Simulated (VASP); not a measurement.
# TmAu (Pm-3m) in VASP: a series of runs, part 2 of 2

VASP 6.6.1.

**3. Single point, PBEsol, collinear spin, ferromagnetic start (20.86 Å³/atom)**

This run uses another cell than the first one, of 20.86 Å³/atom.

The input, INCAR:

```
PREC = Accurate
ENCUT = 520
EDIFF = 1E-6
ISMEAR = -1
SIGMA = 0.05
LREAL = F
LASPH = T
NELM = 150
ALGO = Normal
ISIF = 2
LWAVE = F
LCHARG = F
ISPIN = 2
MAGMOM = 2 0
LORBIT = 11
LMAXMIX = 6
GGA = PS
NBANDS = 28
```

The input, KPOINTS:

```
regular mesh
0
Gamma
  9 9 9
```

The input, POSCAR:

```
TmAu
1.0
    3.4684806613      0.0000000000      0.0000000000
    0.0000000000      3.4684806613      0.0000000000
    0.0000000000      0.0000000000      3.4684806613
Tm Au
1 1
Direct
    0.5000000000      0.5000000000      0.5000000000
    0.0000000000      0.0000000000      0.0000000000
```

Potentials or basis: VASP PAW PBE potentials, release 64 (Tm, Au).

Started as:

```sh
$ cat potpaw_PBE.64/Tm/POTCAR potpaw_PBE.64/Au/POTCAR > POTCAR
$ mpirun -np 1 vasp_std > vasp.out
```

OUTCAR:

```text
PREC = Accurate
   ENCUT = 520
   EDIFF = 1E-6
   ISMEAR = -1
   LREAL = F
   LASPH = T
   NELM = 150
   ISIF = 2
   ISPIN = 2
   LORBIT = 11
   GGA = PS

 ion  position               nearest neighbor table
   1  0.500  0.500  0.500-   2 3.00   2 3.00   2 3.00   2 3.00   2 3.00   2 3.00   2 3.00   2 3.00

   2  0.000  0.000  0.000-   1 3.00   1 3.00   1 3.00   1 3.00   1 3.00   1 3.00   1 3.00   1 3.00

  LATTYP: Found a simple cubic cell.
 ALAT       =     3.4684806613

  Lattice vectors:

 A1 = (   3.4684806613,   0.0000000000,   0.0000000000)
 A2 = (   0.0000000000,   3.4684806613,   0.0000000000)
 A3 = (   0.0000000000,   0.0000000000,   3.4684806613)

Analysis of symmetry for initial positions (statically):
=====================================================================
 Subroutine PRICEL returns:
 Original cell was already a primitive cell.

 Routine SETGRP: Setting up the symmetry group for a
 simple cubic supercell.

 Subroutine GETGRP returns: Found 48 space group operations
 (whereof 48 operations were pure point group operations)
 out of a pool of 48 trial point group operations.

The static configuration has the point symmetry O_h .

Analysis of symmetry for dynamics (positions and initial velocities):
=====================================================================
 Subroutine PRICEL returns:
 Original cell was already a primitive cell.

 Routine SETGRP: Setting up the symmetry group for a
 simple cubic supercell.

 Subroutine GETGRP returns: Found 48 space group operations
 (whereof 48 operations were pure point group operations)
 out of a pool of 48 trial point group operations.

The dynamic configuration has the point symmetry O_h .

Analysis of structural, dynamic, and magnetic symmetry:
=====================================================================
 Subroutine PRICEL returns:
 Original cell was already a primitive cell.
[... 150 lines left out ...]
  ext. energy  EPLUGINS =         0.00000000
  ---------------------------------------------------
  free energy    TOTEN  =        -9.97670770 eV

  energy without entropy =       -9.88812479  energy(sigma->0) =       -9.93241624

 E-fermi :   5.7680     XC(G=0): -12.0175

 val. band max:        5.7668872661   @ k =   0.4444   0.1111   0.0000
 cond. band min:       5.7681503042   @ k =   0.4444   0.1111   0.0000
 fundamental gap:      0.0012630381
 Fermi energy:         5.7680386252

 spin component 1

 k-point     1 :       0.0000    0.0000    0.0000
  band No.  band energies     occupation
      1     -44.5821      1.00000
      2     -17.6599      1.00000
      3     -17.6599      1.00000
      4     -17.6599      1.00000
      5      -2.2728      1.00000
      6      -0.1018      1.00000
[... 733 lines left out ...]
     27      18.6254      0.00000
     28      19.7402      0.00000

 [... further k-points ...]

 spin component 2

 k-point     1 :       0.0000    0.0000    0.0000
  band No.  band energies     occupation
      1     -44.0042      1.00000
      2     -17.2549      1.00000
      3     -17.2549      1.00000
      4     -17.2549      1.00000
      5      -2.2486      1.00000
      6      -0.1015      1.00000
[... 733 lines left out ...]
     27      18.7100      0.00000
     28      19.8495      0.00000

 [... further k-points ...]

------------------------ aborting loop because EDIFF is reached ----------------------------------------

  FORCE on cell =-STRESS in cart. coord.  units (eV):
  Direction    XX          YY          ZZ          XY          YZ          ZX
  --------------------------------------------------------------------------------------
  -------------------------------------------------------------------------------------
  Total        1.1132380      1.1132380      1.1132380     -0.0000000      0.0000000     -0.0000000
  in kB       42.7445523     42.7445523     42.7445523     -0.0000000      0.0000000     -0.0000000
  external PRESSURE =      42.7445523 kB  Pullay stress =       0.0000000 kB

 VOLUME and BASIS-vectors are now :
 -----------------------------------------------------------------------------
  energy-cutoff  :      520.00
  volume of cell :       41.73
      direct lattice vectors                 reciprocal lattice vectors
     3.468480661  0.000000000  0.000000000     0.288310675  0.000000000  0.000000000
     0.000000000  3.468480661  0.000000000     0.000000000  0.288310675  0.000000000
     0.000000000  0.000000000  3.468480661     0.000000000  0.000000000  0.288310675

 POSITION                                       TOTAL-FORCE (eV/Angst)
 -----------------------------------------------------------------------------------
      1.73424      1.73424      1.73424         0.000000      0.000000      0.000000
      0.00000      0.00000      0.00000         0.000000      0.000000      0.000000
 -----------------------------------------------------------------------------------
    total drift:                                0.000000      0.000000      0.000000

  FREE ENERGIE OF THE ION-ELECTRON SYSTEM (eV)
  ---------------------------------------------------
  free  energy   TOTEN  =        -9.9767077007 eV

  energy  without entropy=       -9.8881247851  energy(sigma->0) =       -9.93241624

 total charge

# of ion       s       p       d       f       tot
--------------------------------------------------
    1        2.169   6.007   0.448  12.481  21.105
    2        0.786   0.347   8.641   0.000   9.774
--------------------------------------------------
tot          2.956   6.354   9.089  12.481  30.879

 magnetization (x)

# of ion       s       p       d       f       tot
--------------------------------------------------
    1        0.005  -0.013   0.007   1.339   1.338
    2       -0.001  -0.001  -0.003   0.000  -0.006
--------------------------------------------------
tot          0.003  -0.014   0.004   1.339   1.333
```

OSZICAR:

```text
N       E                     dE             d eps       ncg     rms          rms(c)
DAV:   1     0.220241935511E+03    0.22024E+03   -0.12164E+04  6012   0.755E+03
DAV:   2     0.215588111967E+02   -0.19868E+03   -0.18153E+03  5244   0.844E+02
DAV:   3    -0.543544927598E+01   -0.26994E+02   -0.25697E+02  5320   0.143E+02
[... 12 lines left out ...]
DAV:  16    -0.997668020289E+01    0.21452E-03   -0.15693E-04  6048   0.455E-01    0.130E-01
DAV:  17    -0.997669692555E+01   -0.16723E-04   -0.15260E-05  6384   0.659E-02    0.847E-02
DAV:  18    -0.997670352200E+01   -0.65964E-05   -0.10899E-06  3504   0.391E-02    0.549E-02
DAV:  19    -0.997670730849E+01   -0.37865E-05   -0.20911E-06  4184   0.642E-02    0.143E-02
DAV:  20    -0.997670770069E+01   -0.39220E-06   -0.12921E-06  3320   0.206E-02
   1 F= -.99767077E+01 E0= -.99324162E+01  d E =-.885829E-01  mag=     1.3484
```

Wall time 3.9 min (1 thread of AMD EPYC 7R43 (Zen 3), shared host); peak memory 0.2 GiB.

What came out:

```yaml
Free_energy: -9.9767 eV
Pressure: 4.3 GPa
Net_moment: 1.35 μB per cell
Site_moments: Tm +1.34; Au -0.01 μB
Valence_electrons_inside_the_program's_atomic_spheres: Tm 21.11; Au 9.77
```

Levels at points of the mesh, in eV from the Fermi level:
Spin up:
| k point | band 13 | band 14 | band 15 | band 16 | band 17 | band 18 | band 19 | band 20 | band 21 | band 22 |
| --- | --- | --- | --- | --- | --- | --- | --- | --- | --- | --- |
| (0.00, 0.00, 0.00) | -1.54 | -1.12 | -1.11 | -1.11 | -1.11 | 2.07 | 2.07 | 6.65 | 6.65 | 6.65 |
Spin down:
```tsv
k point	band 15	band 16	band 17	band 18	band 19	band 20
(0.00, 0.00, 0.00)	-0.08	-0.08	-0.08	2.14	2.14	6.71
```

Caveat: the magnetic or orbital state may not be the lowest; the cell stands under pressure; the PAW data sets were made with another functional, which shifts forces and pressure a little; spin-orbit coupling is left out, which moves the levels of the heavy elements; semilocal functionals describe open f shells poorly, which spoils levels, moments and volumes. The state reached can hang on the start; a lower one may exist.
